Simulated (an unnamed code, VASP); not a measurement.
**Cross-check of AlAs between VASP and the unnamed code**

Aim: how closely do two programs agree when they are given the same cell, functional and k mesh? The cell is taken from a series of runs on this material, whose earlier steps may have relaxed, scaled, displaced or heated it; both programs get it as it stands.

Calculated with the unnamed code; plane waves, with VASP 6.6.1 beside it; LDA.

## 1. Starting point

The structure is cubic, space group F-43m (No. 216). Conventional cell: a = 5.661 Å, b = 5.661 Å, c = 5.661 Å, α = 90.00°, β = 90.00°, γ = 90.00°. Nearest to Al lie 4 As at 2.45 Å. Nearest to As lie 4 Al at 2.45 Å. Farther neighbours are not listed.

## 2. The unnamed code: dielectric response, LDA

The unnamed code runs on its default PAW (the set named soft_2) files.

The response to a field tests empty states and converges slowly with the mesh.

File input.yaml:

```yaml
crystal:
  lattice:
    - [0.0, 2.8304, 2.8304]
    - [2.8304, 0.0, 2.8304]
    - [2.8304, 2.8304, 0.0]
  atoms:
    - { symbol: Al, position: [0.0, 0.0, 0.0] }
    - { symbol: As, position: [0.25, 0.25, 0.25] }
kpoints:
  mp_grid: { grid: [6, 6, 6] }
hamiltonian:
  xc: lda
scf:
  occupations: { method: fixed }
dielectric: {}
```

On the command line:

```sh
$ dft run input.yaml --threads 1 --pin off --max-ram 1382MiB --backend cpu --events-out ev --progress --plain --runs-dir out
```

Numbers of over 12 decimals in the logs are rounded to 6 here.

Output:

```text
Engine: dft, aarch64-unknown-linux-gnu
Pseudopotentials: kind: paw
Pseudopotential: Al, paw, valence charge 3, recommended cutoff 420 eV (normal), Al.paw
Pseudopotential: As, paw, valence charge 15, recommended cutoff 420 eV (normal), As.paw
Functional definition: SPW92
  exchange = slater_x
  correlation = pw_c
Crystal: 2 atoms, lattice volume = 45.350 Å³
Basis set: ecut = 420 eV, 893 PW (Γ), exchange–correlation on 54×54×54 points (8 copies of the dense FFT grid, shifted against one another)
Bands: 13, of which v1, the nominal top of the filled ones, is band 9 counted from 1 (8 counted from 0)
Symmetry: 24 space group operations
k-points: 46 of 216 (irreducible under 4 space group operations, time reversal used)
Non-local potential: Al, projectors of the file, l = 0: 2, l = 1: 2, l = 2: 1
Non-local potential: As, projectors of the file, l = 0: 2, l = 1: 2, l = 2: 3, l = 3: 1
PAW form: soft (Blöchl's): semilocal exchange-correlation on the pseudo side does not see the compensation charge
PAW frozen core: Al, regenerated for the run's functional, and the local potential with it (the file was generated under x = pbe(κ = 0.804, μ = 0.219515), c = pbe(β = 0.066725))
PAW frozen core: As, regenerated for the run's functional, and the local potential with it (the file was generated under x = pbe(κ = 0.804, μ = 0.219515), c = pbe(β = 0.066725))
PAW one-centre angular grid: Al, 110 points (default); XC on 64 Gauss nodes
PAW one-centre angular grid: As, 590 points (default); XC on 64 Gauss nodes
Initial density: superposition of atomic densities (neutral atoms: chi_scale 0, normalization atom), corrected by the library's trained network
Initial wavefunctions: pseudopotential atomic-orbital guess
Functional: x = slater, c = lda
SCF iter   1: F=—  HF=-5287.476788 eV  |F-HF|=—  |Δ(HF+E_count)|=         —  Δρ=3.88e-3  dr2=3.52e-3  ethr=1.77e-3  ⟨swp⟩=4.7  Hψ=3094  notcnv=0  defer=79
preconditioner: auto → none  [insulator: Δε(μ)=1.341 eV  Ē_g=9.854 eV  n_scr=14 (ndim 8)  ℏωp=15.6 eV  f_vac=0.006  ε∞_Penn≈3.5]
SCF iter   2: F=—  HF=-5287.475769 eV  |F-HF|=—  |Δ(HF+E_count)|=   1.02e-3  Δρ=1.94e-3  dr2=8.00e-4  ethr=1.95e-5  ⟨swp⟩=2.0  Hψ=1090  notcnv=0  defer=84
SCF iter   3: F=—  HF=-5287.475661 eV  |F-HF|=—  |Δ(HF+E_count)|=   1.08e-4  Δρ=1.45e-4  dr2=1.23e-5  ethr=4.44e-6  ⟨swp⟩=2.0  Hψ=672  notcnv=0  defer=74
SCF iter   4: F=—  HF=-5287.475658 eV  |F-HF|=—  |Δ(HF+E_count)|=   3.59e-6  Δρ=1.97e-5  dr2=1.66e-7  ethr=6.83e-8  ⟨swp⟩=2.2  Hψ=960  notcnv=0
SCF iter   5: F=—  HF=-5287.475657 eV  |F-HF|=—  |Δ(HF+E_count)|=   4.44e-7  Δρ=7.87e-6  dr2=1.39e-8  ethr=9.23e-10  ⟨swp⟩=2.0  Hψ=743  notcnv=0
SCF iter   6: F=—  HF=-5287.475657 eV  |F-HF|=—  |Δ(HF+E_count)|=   1.72e-9  Δρ=2.04e-6  dr2=1.80e-9  ethr=7.72e-11  ⟨swp⟩=2.0  Hψ=1012  notcnv=0
SCF iter   7: F=-5287.475657 eV  HF=-5287.475657 eV  |F-HF|=1.46e-11  |Δ(HF+E_count)|=   2.57e-9  Δρ=2.16e-7  dr2=1.46e-11  ethr=1.00e-12  ⟨swp⟩=2.2  Hψ=2622  notcnv=0
SCF 1 converged in 7 iterations: F = -5287.475657 eV  dr2 = 1.46e-11
  greatest PAW one-centre occupation: 0.999 electrons in one spin orbital (limit 2), on the As atom at site 1 (counted from 0), in its partial waves of l = 2
NSCF: frozen V_eff on 2 k-points
DFPT response loops at Γ: preconditioner auto → none (the input reference at scf.mixing.eps_inf says where Resta's filter doesn't serve); β = 0.50; Broyden in place of MSR1
── the response to a field inside a basis, on 8×8×8 k-points: an SCF that follows is theirs, and a resumed run solves both again ──
Bands: 10, of which v1, the nominal top of the filled ones, is band 9 counted from 1 (8 counted from 0)
k-points: 60
Initial density: handed on by an earlier stage of this run
Initial wavefunctions: pseudopotential atomic-orbital guess (no wavefunctions were taken with the density)
Eigensolver: Dense (60 Hₖ)
SCF iter   1: F=—  HF=-5287.487339 eV  |F-HF|=—  |Δ(HF+E_count)|=         —  Δρ=3.46e-4  dr2=8.99e-5  ethr=1.00e-1
preconditioner: auto → none  [insulator: Δε(μ)=1.538 eV  Ē_g=7.640 eV  n_scr=14 (ndim 8)  ℏωp=15.6 eV  f_vac=0.002  ε∞_Penn≈5.2]
SCF iter   2: F=—  HF=-5287.487311 eV  |F-HF|=—  |Δ(HF+E_count)|=   2.81e-5  Δρ=1.22e-4  dr2=5.47e-6  ethr=5.00e-7
SCF iter   3: F=—  HF=-5287.487310 eV  |F-HF|=—  |Δ(HF+E_count)|=   1.42e-6  Δρ=4.99e-5  dr2=9.91e-7  ethr=3.04e-8
SCF iter   4: F=-5287.487310 eV  HF=-5287.487310 eV  |F-HF|=7.68e-10  |Δ(HF+E_count)|=   1.35e-7  Δρ=6.31e-6  dr2=1.20e-8  ethr=5.51e-9
SCF 1 converged in 4 iterations: F = -5287.487310 eV  dr2 = 1.20e-8
DFPT response loops at Γ: mixed as the last ones told, above
SCF converged after 7 iterations
Free energy (F): -5287.475657 eV
Harris-Foulkes:  -5287.475657 eV  (|F-HF|=1.46e-11)
Internal energy: -5287.475657 eV  (E = F + TS)
E sigma→0 (E₀):  -5287.475657 eV
Fermi energy:    6.126678 eV
--- Per-component energies (eV) ---
  E_band       = -272.309087
  E_kinetic    = 127.364419
  E_local      = -2122.674258  (includes V_loc(G=0)·N_el)
  E_nonlocal   = -654.141421
  E_hartree    = 1132.048817
  E_xc         = -118.396540
  E_vxc        = -109.058506  (∫ρ·V_xc dr)
  E_paw        = -2197.471567  (= ΣΔE_a)
  E_vpaw       = 222.103178  (= ΣTr[D̂ρ^β])
  E_aug_tail   = 0.000005  (compensation charges beyond the density's cutoff)
  E_ewald      = -1456.336059
  E_core_change = 2.130947  (= ΣΔE_core)
  E_smearing   = -0.000000  (= −TS)
  E_closure    = -0.000000  (closes the sum)
  Σ components = -5287.475657   (vs F -5287.475657, Δ=0.00e0)
--- Band table (eV; the first three rows and the last of 46) ---
  k-point 0: bands = [... 5 lower, -5.7833, 6.1267, 6.1267, 6.1267, 7.9732, 10.3891, 10.3891, 10.3891]
  k-point 1: bands = [... 5 lower, -5.5170, 3.9968, 5.8651, 5.8651, 8.8151, 10.8216, 10.8216, 11.2226]
  k-point 2: bands = [... 5 lower, -4.8444, 1.6115, 5.4672, 5.4672, 8.3690, 10.9571, 10.9571, 13.4798]
  k-point 45: bands = [... 5 lower, -3.9717, 0.9959, 2.9403, 4.0976, 9.9858, 10.6305, 12.7582, 13.4576]
--- Dielectric response (ions clamped): 3 representative field directions + reference, inside a basis on a mesh of 512 k-points (Σ response iterations 15) ---
  ε∞ (high-frequency dielectric tensor):
        9.545814     0.000000    -0.000000
        0.000000     9.545814     0.000000
       -0.000000     0.000000     9.545814
  Born effective charges Z* (e; rows j = field, columns β = displacement):
    site 0:
         2.16054   -0.00000   -0.00000
        -0.00000    2.16054    0.00000
        -0.00000   -0.00000    2.16054
    site 1:
        -2.16054    0.00000    0.00000
         0.00000   -2.16054   -0.00000
         0.00000    0.00000   -2.16054
  Z* charge neutrality: 2.403e-5 e pre-enforcement
  solved inside a basis spanned on kpoints, on 8×8×8 k-points transformed towards the longest dipole: ε∞ is read to err by 2.7e-2, Z* by 1.6e-2 e (field_mesh: kpoints solves on kpoints); Z* is corrected for what the basis lacks
```

The job ended after 21 s (1 thread of Arm Neoverse V2, shared host; peak memory 0.41 GiB).

[end of part 1 of 2]

[Lines on the potential files, build, host, timing and source positions are cut from VASP's logs without a mark.]

[Logs are printed without paths, hosts, clocks, repeated set-up lines and the standing remarks that a program may print on its own settings, such as how far it seeks lower states.]

[Hosts, paths, dates, database ids (printed as entryN), source tags and the programs' standing remarks are cut or masked in the printed files.]

[VASP runs that did not converge can be left out without a line of their own.]
